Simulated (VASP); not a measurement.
# SnSeS in VASP: further runs, part 2 of 2

VASP 6.6.1.

## 3. Single point, PBE+D3(BJ)

This run uses another cell than the first one.

Contents of INCAR:

```
SYSTEM = SnSeS
ALGO = Normal ; DIPOL = 0.5 0.5 0.501
EDIFF = 1E-6 ; ENCUT = 400
GGA = PE ; GGA_COMPAT = .FALSE.
IDIPOL = 3 ; ISIF = 2
ISMEAR = 0 ; IVDW = 12
LASPH = .TRUE. ; LCHARG = .TRUE.
LDIPOL = .TRUE. ; LELF = .TRUE.
LREAL = .FALSE. ; LVACPOTAV = .TRUE.
LVHAR = .TRUE. ; LWAVE = .FALSE.
NBANDS = 20 ; NELM = 120
NELMDL = -8 ; PREC = Accurate
SIGMA = 0.02
```

Contents of KPOINTS:

```
k-points
0
G
  9 9 1
  0 0 0
```

Contents of POSCAR:

```
SnSeS
1.0
    3.7450000000      0.0000000000      0.0000000000
   -1.8725000000      3.2432651372      0.0000000000
    0.0000000000      0.0000000000     32.1457782721
Se Sn S
1 1 1
Direct
    0.0000000000      0.0000000000      0.4519672833
    0.3333333333      0.6666666667      0.5023847788
    0.6666666667      0.3333333333      0.5479052312
```

Potentials or basis: VASP PAW PBE potentials, release 64 (Se, Sn_d, S).

Launch:

```bash
cat potpaw_PBE.64/Se/POTCAR potpaw_PBE.64/Sn_d/POTCAR potpaw_PBE.64/S/POTCAR > POTCAR
mpirun -np 1 vasp_std > vasp.out
```

It took 1.9 min on 1 thread of Intel Xeon 8481C, shared host; peak memory 0.38 GiB.

Results (log left out):

```yaml
Free_energy: -13.2152 eV
Largest_force: 0.012 eV/Å
Band_gap_on_the_k_mesh: 0.99 eV (least direct gap 1.43 eV)
Dispersion_energy_per_atom: -0.242 eV
Ionisation_potential_of_the_upper_face: 6.29 eV
```

Forces on the atoms (eV/Å):
```
Se   0.000  0.000 -0.012
Sn   0.000  0.000  0.012
S    0.000  0.000  0.000
```

Levels at points of the mesh, in eV from the valence-band top:
```csv
k point,band 11,band 12,band 13,band 14,band 15,band 16
"(0.00, 0.00, 0.00)",-0.94,0.00,0.00,1.73,3.32,4.83
```

Caveat: spin-orbit coupling is left out, which moves the levels of the heavy elements.

## 4. Single point, PBE+D3(BJ)

This run uses another cell than the first one.

Contents of INCAR:

```
PREC = Accurate
ENCUT = 400
EDIFF = 1E-6
ISMEAR = 0
SIGMA = 0.02
LREAL = F
LASPH = T
NELM = 120
ALGO = Normal
ISIF = 2
LWAVE = F
LCHARG = F
LDIPOL = T
IDIPOL = 3
DIPOL = 0.5 0.5 0.501
GGA = PE
IVDW = 12
NBANDS = 20
GGA_COMPAT = F
NELMDL = -8
```

Contents of KPOINTS:

```
Automatic mesh
0
Gamma
  9 9 1
```

Contents of POSCAR:

```
SnSeS
1.0
    3.8080000000      0.0000000000      0.0000000000
   -1.9040000000      3.2978247376      0.0000000000
    0.0000000000      0.0000000000     32.1457782721
Se Sn S
1 1 1
Direct
    0.0000000000      0.0000000000      0.4540515383
    0.3333333333      0.6666666667      0.5022783904
    0.6666666667      0.3333333333      0.5458209761
```

Potentials or basis: VASP PAW PBE potentials, release 64 (Se, Sn_d, S).

Launch:

```bash
cat potpaw_PBE.64/Se/POTCAR potpaw_PBE.64/Sn_d/POTCAR potpaw_PBE.64/S/POTCAR > POTCAR
mpirun -np 1 vasp_std > vasp.out
```

OUTCAR:

```text
PREC = Accurate
   ENCUT = 400
   EDIFF = 1E-6
   ISMEAR = 0
   LREAL = F
   LASPH = T
   NELM = 120
   ISIF = 2
   GGA = PE
   IVDW = 12
   NELMDL = -8
 IVDW          = 12

 ion  position               nearest neighbor table
   1  0.000  0.000  0.454-   2 2.69   2 2.69   2 2.69
   2  0.333  0.667  0.502-   3 2.61   3 2.61   3 2.61   1 2.69   1 2.69   1 2.69
   3  0.667  0.333  0.546-   2 2.61   2 2.61   2 2.61

  LATTYP: Found a hexagonal cell.
 ALAT       =     3.8080000000
 C/A-ratio  =     8.4416434538
[... 461 lines left out ...]

 E8    (eV) :    -0.3228

  FORCE on cell =-STRESS in cart. coord.  units (eV):
  Direction    XX          YY          ZZ          XY          YZ          ZX
  --------------------------------------------------------------------------------------
  -------------------------------------------------------------------------------------
  Total      -0.41894    -0.41894     1.31132    -0.00000     0.00000     0.00000
  in kB      -1.66270    -1.66270     5.20438    -0.00000     0.00000     0.00000
  external pressure =        0.63 kB  Pullay stress =        0.00 kB

 VOLUME and BASIS-vectors are now :
 -----------------------------------------------------------------------------
  energy-cutoff  :      400.00
  volume of cell :      403.69
      direct lattice vectors                 reciprocal lattice vectors
     3.808000000  0.000000000  0.000000000     0.262605042  0.151615092  0.000000000
    -1.904000000  3.297824738  0.000000000     0.000000000  0.303230183  0.000000000
     0.000000000  0.000000000 32.145778272     0.000000000  0.000000000  0.031108284

 POSITION                                       TOTAL-FORCE (eV/Angst)
 -----------------------------------------------------------------------------------
      0.00000      0.00000     14.59584         0.000000     -0.000000     -0.492325
     -0.00000      2.19855     16.14613        -0.000000     -0.000000      0.080121
      1.90400      1.09927     17.54584        -0.000000      0.000000      0.412204
 -----------------------------------------------------------------------------------
    total drift:                               -0.000000      0.000000     -0.000049

  FREE ENERGIE OF THE ION-ELECTRON SYSTEM (eV)
  ---------------------------------------------------
  free  energy   TOTEN  =       -13.1769866055 eV

  energy  without entropy=      -13.1769866055  energy(sigma->0) =      -13.17698661

 vacuum level on the upper side and lower side of the slab         2.066         1.766
```

OSZICAR:

```text
N       E                     dE             d eps       ncg     rms          rms(c)
DAV:   1     0.170094702235E+03    0.17009E+03   -0.92921E+03   576   0.786E+02
DAV:   2     0.808037621847E+01   -0.16201E+03   -0.15602E+03   652   0.202E+02
DAV:   3    -0.123660914735E+02   -0.20446E+02   -0.20378E+02   636   0.824E+01
[... 16 lines left out ...]
DAV:  20    -0.124657333079E+02   -0.83599E-05   -0.45761E-07   560   0.259E-03    0.176E-03
DAV:  21    -0.124657409345E+02   -0.76267E-05   -0.17555E-07   524   0.188E-03    0.936E-04
DAV:  22    -0.124657426074E+02   -0.16729E-05   -0.17882E-08   508   0.770E-04    0.885E-04
DAV:  23    -0.124657448186E+02   -0.22112E-05   -0.21944E-08   480   0.680E-04    0.381E-04
DAV:  24    -0.124657457925E+02   -0.97388E-06   -0.11072E-08   488   0.395E-04
   1 F= -.13176987E+02 E0= -.13176987E+02  d E =-.298307E-33
```

It took 2.6 min on 1 thread of Intel Xeon 8481C, shared host; peak memory 0.42 GiB.

What came out:

| Property | Result |
| --- | --- |
| Free energy | -13.1770 eV |
| Largest force | 0.492 eV/Å |
| Band gap on the k mesh | 1.25 eV (least direct gap 1.53 eV) |
| Dispersion energy per atom | -0.237 eV |

Forces in eV/Å, atoms in the order of the input:
```
Se   0.000  0.000 -0.492
Sn   0.000  0.000  0.080
S    0.000  0.000  0.412
```

Caveat: spin-orbit coupling is left out, which moves the levels of the heavy elements.

## 5. Single point, PBE+D3(BJ)

This run uses another cell than the first one.

Contents of INCAR:

```
SYSTEM = SnSeS
PREC = Accurate
ENCUT = 400
EDIFF = 1E-6
ISMEAR = -5
SIGMA = 0.02
LREAL = .False.
LASPH = .True.
NELM = 120
ALGO = Normal
ISIF = 2
LWAVE = .False.
LCHARG = .False.
LDIPOL = .True.
IDIPOL = 3
DIPOL = 0.5 0.5 0.501
GGA = PE
IVDW = 12
NBANDS = 20
GGA_COMPAT = .False.
NELMDL = -8
```

Contents of KPOINTS:

```
Automatic mesh
0
Gamma
  9 9 1
  0 0 0
```

Contents of POSCAR:

```
SnSeS
1.0
    3.8080000000      0.0000000000      0.0000000000
   -1.9040000000      3.2978247376      0.0000000000
    0.0000000000      0.0000000000     32.1457782721
Se Sn S
1 1 1
Direct
    0.0000000000      0.0000000000      0.4488564549
    0.3333333333      0.6666666667      0.5025435675
    0.6666666667      0.3333333333      0.5510160596
```

Launch:

```bash
cat potpaw_PBE.64/Se/POTCAR potpaw_PBE.64/Sn_d/POTCAR potpaw_PBE.64/S/POTCAR > POTCAR
mpirun -np 1 vasp_std > vasp.out
```

It took 2.2 min on 1 thread of Intel Xeon (Emerald Rapids), shared host; peak memory 0.42 GiB.

Results (log left out):

| Item | Value |
| --- | --- |
| Free energy | -13.0672 eV |
| Largest force | 1.083 eV/Å |
| Band gap on the k mesh | 0.62 eV (least direct gap 1.12 eV) |
| Dispersion energy per atom | -0.229 eV |

Forces on the atoms (eV/Å):
```
Se   0.000  0.000  1.083
Sn   0.000  0.000 -0.067
S    0.000  0.000 -1.015
```

Levels at points of the mesh, in eV from the valence-band top:
```tsv
k point	band 9	band 10	band 11	band 12	band 13	band 14	band 15	band 16	band 17	band 18
(0.00, 0.00, 0.00)	-1.45	-0.88	-0.88	0.00	0.00	1.29	3.20	4.62	4.62	5.48
```

Caveat: semilocal functionals underestimate gaps, and a narrow one can read as zero; spin-orbit coupling is left out, which moves the levels of the heavy elements.

## 6. Overview

```tsv
cell	smearing	gap on the mesh (eV)	largest force (eV/Å)
a = 3.870, b = 3.870, c = 32.146 Å, angles 90.0, 90.0, 120.0°, 3 atoms, atomic positions A	gaussian 0.02 eV	1.36	0.59
a = 3.745, b = 3.745, c = 32.146 Å, angles 90.0, 90.0, 120.0°, 3 atoms, atomic positions B	gaussian 0.02 eV	0.99	0.01
a = 3.808, b = 3.808, c = 32.146 Å, angles 90.0, 90.0, 120.0°, 3 atoms, atomic positions C	gaussian 0.02 eV	1.25	0.49
a = 3.808, b = 3.808, c = 32.146 Å, angles 90.0, 90.0, 120.0°, 3 atoms, atomic positions D	tetrahedron	0.62	1.08
```

Alike in all rows: task single point; level PBE+D3(BJ); potentials or basis VASP PAW PBE potentials, release 64 (Se, Sn_d, S); no spin polarisation; k mesh 9 × 9 × 1; cutoff (eV) 400.

Caveats: spin-orbit coupling is left out, which moves the levels of the heavy elements; semilocal functionals underestimate gaps, and a narrow one can read as zero (at least some runs).

Absolute energies hang on the potentials; compare differences alone.
